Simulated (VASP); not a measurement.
# Lattice of CuBiSeO across functionals and dispersion corrections, part 2 of 3

How close do the usual functionals, with and without dispersion, come to the cell of CuBiSeO? The start is a computed cell from the Materials Project.

VASP 6.6.1, plane waves and PAW; the level of theory is named at each step.

So far. Step 2 (Relaxation with LDA): It ends with a largest force of 0.007 eV/Å and a pressure of -0.07 GPa. The conventional cell has a = 3.867 and c = 8.809 Å.

## 3. Relaxation with r2SCAN

This step: r2SCAN; plane waves and PAW (Cu, Bi_d, Se, O) (VASP 6.6.1).

r2SCAN adds the kinetic-energy density, costs more than a GGA and is run with LASPH.

INCAR reads:

```
SYSTEM = CuBiSeO
PREC = Accurate
ENCUT = 560
EDIFF = 1E-06
NELM = 100
ISMEAR = -1
SIGMA = 0.05
LREAL = .FALSE.
ALGO = Normal
METAGGA = R2SCAN
LASPH = .TRUE.
NBANDS = 47
LORBIT = 11
LWAVE = .FALSE.
LCHARG = .FALSE.
KPAR = 4
NCORE = 2
IBRION = 2
NSW = 60
ISIF = 3
EDIFFG = -0.01
```

POSCAR reads:

```
CuBiSeO
1.0
    3.9497130000      0.0000000000      0.0000000000
    0.0000000000      3.9497130000      0.0000000000
    0.0000000000      0.0000000000      9.0675050000
Cu Bi Se O
2 2 2 2
Direct
    0.0000000000      0.0000000000      0.5000000000
    0.5000000000      0.5000000000      0.5000000000
    0.0000000000      0.5000000000      0.8601790000
    0.5000000000      0.0000000000      0.1398210000
    0.5000000000      0.0000000000      0.6728240000
    0.0000000000      0.5000000000      0.3271760000
    0.5000000000      0.5000000000      0.0000000000
    0.0000000000      0.0000000000      0.0000000000
```

KPOINTS reads:

```
Automatic mesh
0
Gamma
5 5 2
0 0 0
```

Potentials, in the order of the species: Cu, Bi_d, Se and O (PBE family, release 64).

On the command line:

```console
$ mpirun -np 8 vasp_std
```

Log:

```text
[banner, memory and clock lines left out]
running    8 mpi-ranks, on    1 nodes
 distrk:  each k-point on    2 cores,    4 groups
 distr:  one band on    2 cores,    1 groups

 POSCAR found type information on POSCAR CuBiSeO
 POSCAR found :  4 types and       8 ions
 [... a notice as in an earlier step ...]

 LDA part: xc-table for (None), standard interpolation
 POSCAR, INCAR and KPOINTS ok, starting setup
 FFT: planning ... GRIDC
 FFT: planning ... GRID_SOFT
 FFT: planning ... GRID
 WAVECAR not read
 entering main loop
       N       E                     dE             d eps       ncg     rms          rms(c)
DAV:   1     0.779476560143E+03    0.77948E+03   -0.37949E+04  1128   0.224E+03
DAV:   2    -0.350420442772E+02   -0.81452E+03   -0.78499E+03  1128   0.581E+02
DAV:   3    -0.193794738238E+03   -0.15875E+03   -0.15175E+03  1475   0.249E+02
DAV:   4    -0.206718390672E+03   -0.12924E+02   -0.12712E+02  1561   0.722E+01
DAV:   5    -0.207146006951E+03   -0.42762E+00   -0.42629E+00  1741   0.147E+01    0.149E+01
DAV:   6    -0.186708709120E+03    0.20437E+02   -0.45539E+01  1572   0.108E+02    0.998E+00
DAV:   7    -0.184882598575E+03    0.18261E+01   -0.13771E+01  1449   0.711E+01    0.443E+00
DAV:   8    -0.184998379029E+03   -0.11578E+00   -0.16417E+00  1801   0.932E+00    0.244E+00
DAV:   9    -0.185045470863E+03   -0.47092E-01   -0.38054E-01  1588   0.529E+00    0.834E-01
DAV:  10    -0.185035583589E+03    0.98873E-02   -0.11766E-01  1584   0.508E+00    0.349E-01
DAV:  11    -0.185036853165E+03   -0.12696E-02   -0.14210E-02  1650   0.196E+00    0.135E-01
DAV:  12    -0.185037108190E+03   -0.25502E-03   -0.21311E-03  1666   0.313E-01    0.621E-02
DAV:  13    -0.185037234318E+03   -0.12613E-03   -0.49152E-04  1643   0.172E-01    0.333E-02
DAV:  14    -0.185037228702E+03    0.56157E-05   -0.26696E-04  1488   0.258E-01    0.264E-02
DAV:  15    -0.185037221598E+03    0.71043E-05   -0.63713E-05  1504   0.134E-01    0.428E-03
DAV:  16    -0.185037221454E+03    0.14414E-06   -0.47613E-06  1297   0.145E-02
   1 F= -.18503722E+03 E0= -.18503698E+03  d E =-.185037E+03
 curvature:   0.00 expect dE= 0.000E+00 dE for cont linesearch  0.000E+00
 trial: gam= 0.00000 g(F)=  0.668E-02 g(S)=  0.609E-01 ort = 0.000E+00 (trialstep = 0.100E+01)
 search vector abs. value=  0.676E-01
 bond charge predicted
       N       E                     dE             d eps       ncg     rms          rms(c)
DAV:   1    -0.186052854214E+03   -0.10156E+01   -0.24167E+01  1400   0.614E+01    0.805E+00
DAV:   2    -0.185601713477E+03    0.45114E+00   -0.11277E+01  1400   0.496E+01    0.406E+00
DAV:   3    -0.185064797434E+03    0.53692E+00   -0.26122E+00  1568   0.366E+01    0.134E+00
DAV:   4    -0.185048894625E+03    0.15903E-01   -0.34503E-01  1581   0.485E+00    0.876E-01
DAV:   5    -0.185040156567E+03    0.87381E-02   -0.66752E-02  1697   0.423E+00    0.240E-01
DAV:   6    -0.185040754344E+03   -0.59778E-03   -0.80129E-03  1802   0.113E+00    0.168E-01
DAV:   7    -0.185040896575E+03   -0.14223E-03   -0.30715E-03  1665   0.895E-01    0.709E-02
DAV:   8    -0.185040829071E+03    0.67503E-04   -0.78824E-04  1644   0.426E-01    0.256E-02
DAV:   9    -0.185040820239E+03    0.88321E-05   -0.11151E-04  1792   0.129E-01    0.149E-02
DAV:  10    -0.185040817418E+03    0.28217E-05   -0.26240E-05  1456   0.351E-02    0.679E-03
DAV:  11    -0.185040811968E+03    0.54493E-05   -0.58820E-06  1222   0.422E-02    0.292E-03
DAV:  12    -0.185040812300E+03   -0.33157E-06   -0.21495E-06   798   0.987E-03
   2 F= -.18504081E+03 E0= -.18504061E+03  d E =-.359085E-02
[...]
3 F= -.18505555E+03 E0= -.18505534E+03  d E =-.183328E-01
[...]
4 F= -.18505555E+03 E0= -.18505533E+03  d E =-.183283E-01
[...]
5 F= -.18505593E+03 E0= -.18505575E+03  d E =-.383767E-03
[...]
6 F= -.18505599E+03 E0= -.18505583E+03  d E =-.443191E-03
 curvature:  -0.73 expect dE=-0.238E-04 dE for cont linesearch -0.952E-09
 trial: gam= 0.00385 g(F)=  0.165E-04 g(S)=  0.160E-04 ort = 0.911E-06 (trialstep = 0.101E+01)
 search vector abs. value=  0.325E-04
 bond charge predicted
       N       E                     dE             d eps       ncg     rms          rms(c)
DAV:   1    -0.185056224722E+03   -0.23215E-03   -0.64006E-03  1411   0.971E-01    0.114E-01
DAV:   2    -0.185056109963E+03    0.11476E-03   -0.19794E-03  1480   0.713E-01    0.504E-02
DAV:   3    -0.185056027752E+03    0.82211E-04   -0.50811E-04  1560   0.407E-01    0.274E-02
DAV:   4    -0.185056014684E+03    0.13068E-04   -0.39219E-05  1689   0.903E-02    0.960E-03
DAV:   5    -0.185056011686E+03    0.29983E-05   -0.45256E-06  1069   0.247E-02    0.440E-03
DAV:   6    -0.185056009319E+03    0.23665E-05   -0.15850E-06   840   0.950E-03    0.142E-03
DAV:   7    -0.185056008976E+03    0.34278E-06   -0.30319E-07   634   0.633E-03
   7 F= -.18505601E+03 E0= -.18505584E+03  d E =-.160746E-04
 trial-energy change:   -0.000016  1 .order   -0.000011   -0.000033    0.000011
 step:   0.8501(harm=  0.7510)  dis= 0.00053  next Energy=  -185.056010 (dE=-0.170E-04)
 reached required accuracy - stopping structural energy minimisation
```

Elapsed: 3.4 min, on 8 MPI ranks of Intel Xeon Platinum 8259CL at 2.50GHz (Skylake/Cascade Lake), shared host; peak memory 1.8 GiB; 27 min of CPU time.

From OUTCAR (step 3):

```text
 Found     12 irreducible k-points:

   NELECT =      76.0000    total number of electrons

 E-fermi :   7.2560

 k-point     1 :       0.0000    0.0000    0.0000
  band No.  band energies     occupation
    ...
     34       5.5738      2.00000
     35       5.7952      2.00000
     36       6.1189      2.00000
     37       6.5769      2.00000
     38       6.5769      2.00000
     39       7.5217      0.00979
     40       8.1860      0.00000
     41      10.3984      0.00000
     42      10.3984      0.00000
     43      10.8800      0.00000
    ...

 k-point     2 :       0.2000    0.0000    0.0000
  band No.  band energies     occupation
    ...
     34       5.3637      2.00000
     35       6.0152      2.00000
     36       6.3001      2.00000
     37       6.5506      2.00000
     38       6.6955      1.99997
     39       8.6415      0.00000
     40       8.9271      0.00000
     41       9.1522      0.00000
     42      10.1872      0.00000
     43      10.2070      0.00000
    ...

  Total       -0.0284399     -0.0284399     -0.0432419      0.0000000      0.0000000      0.0000000
  in kB       -0.3284351     -0.3284351     -0.4993733      0.0000000      0.0000000      0.0000000
  external PRESSURE =      -0.3854145 kB  Pullay stress =       0.0000000 kB

  energy-cutoff  :      560.00
  volume of cell :      138.74
      direct lattice vectors                 reciprocal lattice vectors
     3.922506204 -0.000000000  0.000000000     0.254939049  0.000000000 -0.000000000
     0.000000000  3.922506204  0.000000000    -0.000000000  0.254939049  0.000000000
     0.000000000 -0.000000000  9.017008078    -0.000000000  0.000000000  0.110901531

 POSITION                                       TOTAL-FORCE (eV/Angst)
 -----------------------------------------------------------------------------------
      0.00000     -0.00000      4.50850         0.000000     -0.000000      0.000000
      1.96125      1.96125      4.50850        -0.000000      0.000000      0.000000
      0.00000      1.96125      7.75772         0.000000     -0.000000      0.005474
      1.96125     -0.00000      1.25928        -0.000000      0.000000     -0.005474
      1.96125     -0.00000      6.06683         0.000000     -0.000000      0.004479
      0.00000      1.96125      2.95018        -0.000000      0.000000     -0.004479
      1.96125      1.96125      0.00000         0.000000     -0.000000      0.000000
      0.00000      0.00000      0.00000         0.000000      0.000000      0.000000
 -----------------------------------------------------------------------------------
    total drift:                                0.000000      0.000000      0.000000

  FREE ENERGIE OF THE ION-ELECTRON SYSTEM (eV)
  ---------------------------------------------------
  free  energy   TOTEN  =      -185.0560089763 eV

  energy  without entropy=     -185.0556802069  energy(sigma->0) =     -185.05584459

 total charge
# of ion       s       p       d       tot
------------------------------------------
    1        0.338   0.323   9.313   9.973
    2        0.338   0.323   9.313   9.973
    3        1.610   0.849  10.003  12.463
    4        1.610   0.849  10.003  12.463
    5        1.438   2.430   0.049   3.917
    6        1.438   2.430   0.049   3.917
    7        1.579   3.433   0.000   5.012
    8        1.579   3.433   0.000   5.012
--------------------------------------------------
tot          9.930  14.069  38.730  62.730

[... 9 parts as in an earlier step ...]

[... 5 further parts left out ...]
```

CONTCAR:

```
CuBiSeO
   1.00000000000000
     3.9225062043807903   -0.0000000000000000    0.0000000000000000
     0.0000000000000000    3.9225062043807903    0.0000000000000000
     0.0000000000000000   -0.0000000000000000    9.0170080780541735
  Cu              Bi              Se              O
     2     2     2     2
Direct
     0.0000000000000000    0.0000000000000000    0.5000000000000000
     0.5000000000000000    0.5000000000000000    0.5000000000000000
     0.0000000000000000    0.5000000000000000    0.8603433823675951
     0.5000000000000000    0.0000000000000000    0.1396566176324047
     0.5000000000000000    0.0000000000000000    0.6728204862024959
     0.0000000000000000    0.5000000000000000    0.3271795137975040
     0.5000000000000000    0.5000000000000000    0.0000000000000000
     0.0000000000000000    0.0000000000000000    0.0000000000000000
```

The PAW data sets were made with PBE, which is usual practice but a small mismatch for other functionals.

Relaxation path:

| step | energy less that of the first step (eV) | largest force (eV/Å) | pressure (GPa) | volume (Å³) |
| --- | --- | --- | --- | --- |
| 1 | 0.0000 | 0.2489 | -2.07 | 141.46 |
| 2 | -0.0036 | 0.3689 | 1.85 | 136.82 |
| 3 | -0.0183 | 0.0685 | -0.08 | 138.98 |
| 4 | -0.0183 | 0.0760 | -0.03 | 138.93 |
| 5 | -0.0187 | 0.0283 | 0.00 | 138.76 |
| 6 | -0.0188 | 0.0128 | 0.03 | 138.67 |
| 7 | -0.0188 | 0.0055 | -0.04 | 138.74 |

| conventional cell, symmetrised | before | after | change |
| --- | --- | --- | --- |
| a (Å) | 3.950 | 3.923 | -0.7 % |
| b (Å) | 3.950 | 3.923 | -0.7 % |
| c (Å) | 9.068 | 9.017 | -0.6 % |
| volume (Å³/atom) | 17.68 | 17.34 | -1.9 % |

Final coordinates:

```cif
data_structure
_symmetry_space_group_name_H-M 'P 1'
_symmetry_Int_Tables_number 1
_cell_length_a 3.9225
_cell_length_b 3.9225
_cell_length_c 9.0170
_cell_angle_alpha 90.000
_cell_angle_beta 90.000
_cell_angle_gamma 90.000
_cell_volume 138.74
loop_
_atom_site_label
_atom_site_type_symbol
_atom_site_fract_x
_atom_site_fract_y
_atom_site_fract_z
_atom_site_occupancy
Cu1 Cu 0.00000 0.00000 0.50000 1
Cu2 Cu 0.50000 0.50000 0.50000 1
Bi3 Bi 0.00000 0.50000 0.86034 1
Bi4 Bi 0.50000 0.00000 0.13966 1
Se5 Se 0.50000 0.00000 0.67282 1
Se6 Se 0.00000 0.50000 0.32718 1
O7 O 0.50000 0.50000 0.00000 1
O8 O 0.00000 0.00000 0.00000 1
```

This step gave:

- free energy (TOTEN): -185.0560 eV
- energy at zero smearing: -185.0558 eV
- Fermi energy: 7.256 eV
- pressure: -0.03854 GPa
- valence top at k: 0.2, 0, 0.5
- SCF cycles over all ionic steps: 66
- gap on the k-mesh: 0.601 eV
- least direct gap on the k-mesh: 0.6303 eV

It ends at 17.34 Å³/atom, -1.9 % from the start, with -0.04 GPa left. The conventional cell has a = 3.923 and c = 9.017 Å.

## 4. Relaxation with r2SCAN + rVV10

This step: r2SCAN with rVV10; plane waves and PAW (Cu, Bi_d, Se, O) (VASP 6.6.1).

LUSE_VDW switches on a nonlocal correlation term for dispersion.

INCAR, as its differences from that of step 3:

```diff
@@ -10,2 +10,6 @@
 METAGGA = R2SCAN
+LUSE_VDW = .TRUE.
+IVDW_NL = 2
+BPARAM = 11.95
+CPARAM = 0.0093
 LASPH = .TRUE.
```

POSCAR is that of step 3.

KPOINTS is that of step 3.

On the command line:

```console
$ mpirun -np 8 vasp_std
```

Log:

```text
[banner, memory and clock lines left out]
running    8 mpi-ranks, on    1 nodes
[...]
|                                                                             |
|               ----> ADVICE to this user running VASP <----                  |
|                                                                             |
|     You have switched on vdW-DFT.                                           |
|     This routine was written and supplied by Jiri Klimes. We recommend      |
|     that you carefully read and cite the following publications:            |
|       J. Klimes, D.R. Bowler, A. Michelides                                 |
|          J. Phys.: Cond Matt. 22 022201 (2010)                              |
|       J. Klimes, D.R. Bowler, A. Michelides                                 |
|          Phys. Rev. B. 83, 195131 (2011)                                    |
|     and references therein.                                                 |
|                                                                             |

[...]
Total rVV10 correction in eV:      1.9207327    82.8483099
Total rVV10 correction in eV:      1.9207327    82.8483099
DAV:  16    -0.183114339547E+03    0.83079E-07   -0.57153E-06  1314   0.154E-02
Total rVV10 correction in eV:      1.9207478    82.8483099
Total rVV10 correction in eV:      1.9207478    82.8483099
Total rVV10 correction in eV:      1.9207478    82.8483099
Total rVV10 correction in eV:      1.9207478    82.8483099
Total rVV10 correction in eV:      1.9207310    82.8483099
Total rVV10 correction in eV:      1.9207310    82.8483099
Total rVV10 correction in eV:      1.9207310    82.8483099
Total rVV10 correction in eV:      1.9207310    82.8483099
   1 F= -.18311434E+03 E0= -.18311406E+03  d E =-.183114E+03
[... from here on, the cycles between the ionic steps are left out ...]
   2 F= -.18312456E+03 E0= -.18312439E+03  d E =-.102179E-01
   3 F= -.18315527E+03 E0= -.18315506E+03  d E =-.409270E-01
   4 F= -.18315823E+03 E0= -.18315809E+03  d E =-.296103E-02
   5 F= -.18315882E+03 E0= -.18315872E+03  d E =-.355371E-02
   6 F= -.18315883E+03 E0= -.18315873E+03  d E =-.356294E-02
   7 F= -.18315911E+03 E0= -.18315901E+03  d E =-.280977E-03
   8 F= -.18315925E+03 E0= -.18315914E+03  d E =-.421768E-03
[...]
reached required accuracy - stopping structural energy minimisation
```

The job ended after 9.4 min (8 MPI ranks; peak memory 2.8 GiB; 75 min of CPU time).

Parts of OUTCAR (step 4):

```text
  Total        0.0450309      0.0450309     -0.0425298      0.0000000      0.0000000     -0.0000000
  in kB        0.5274682      0.5274682     -0.4981714      0.0000000      0.0000000     -0.0000000
  external PRESSURE =       0.1855883 kB  Pullay stress =       0.0000000 kB

 POSITION                                       TOTAL-FORCE (eV/Angst)
 -----------------------------------------------------------------------------------
     -0.00000      0.00000      4.47586        -0.000000     -0.000000      0.000000
      1.95447      1.95447      4.47586        -0.000000     -0.000000      0.000000
     -0.00000      1.95447      7.69257         0.000000     -0.000000     -0.003771
      1.95447      0.00000      1.25915        -0.000000      0.000000      0.003771
      1.95447      3.90894      6.03152        -0.000000      0.000000      0.003860
     -0.00000      1.95447      2.92020         0.000000     -0.000000     -0.003860
      1.95447      1.95447      0.00000        -0.000000      0.000000      0.000000
      0.00000      0.00000      0.00000        -0.000000     -0.000000      0.000000
 -----------------------------------------------------------------------------------
    total drift:                                0.000000      0.000000      0.000000

  FREE ENERGIE OF THE ION-ELECTRON SYSTEM (eV)
  ---------------------------------------------------
  free  energy   TOTEN  =      -183.1592512345 eV

  energy  without entropy=     -183.1590385117  energy(sigma->0) =     -183.15914487

[... 2 parts as in an earlier step ...]

[... 2 further parts left out ...]
[key lines of the parts left out:]
E-fermi :   7.4113
```

Relaxation path:

```csv
step,energy less that of the first step (eV),largest force (eV/Å),pressure (GPa),volume (Å³)
1,0.0000,0.2378,-3.16,141.46
2,-0.0102,0.5942,2.78,134.44
3,-0.0409,0.1938,-0.13,137.62
4,-0.0439,0.0669,-0.09,137.20
5,-0.0445,0.0310,-0.02,136.87
6,-0.0445,0.0329,-0.01,136.90
7,-0.0448,0.0180,0.03,136.84
8,-0.0449,0.0039,0.02,136.78
```

```csv
"conventional cell, symmetrised",before,after,change
a (Å),3.950,3.909,-1.0 %
b (Å),3.950,3.909,-1.0 %
c (Å),9.068,8.952,-1.3 %
volume (Å³/atom),17.68,17.10,-3.3 %
```

Final coordinates:

```xyz
8
Lattice="3.9089 0.0000 0.0000 0.0000 3.9089 0.0000 0.0000 0.0000 8.9517" Properties=species:S:1:pos:R:3 pbc="T T T"
Cu    0.0000    0.0000    4.4759
Cu    1.9545    1.9545    4.4759
Bi    0.0000    1.9545    7.6926
Bi    1.9545    0.0000    1.2592
Se    1.9545    0.0000    6.0315
Se    0.0000    1.9545    2.9202
O     1.9545    1.9545    0.0000
O     0.0000    0.0000    0.0000
```

It ends at 17.10 Å³/atom, -3.3 % from the start, with 0.02 GPa left. The conventional cell has a = 3.909 and c = 8.952 Å. Against plain r2SCAN, the dispersion term moves a by -0.3 % and c by -0.7 %.

[end of part 2 of 3]

[Lines on the potential files, build, host, timing and source positions are cut from VASP's logs without a mark.]

[Logs are printed without paths, hosts, clocks, repeated set-up lines and the standing remarks that a program may print on its own settings, such as how far it seeks lower states.]

[Hosts, paths, dates, database ids (printed as entryN), source tags and the programs' standing remarks are cut or masked in the printed files.]

[A measured line is paired with the nearest computed mode of its activity, which favours agreement.]

[In band tables of VASP the shares of atoms and orbitals are scaled to a sum of 1 inside the atoms' spheres.]
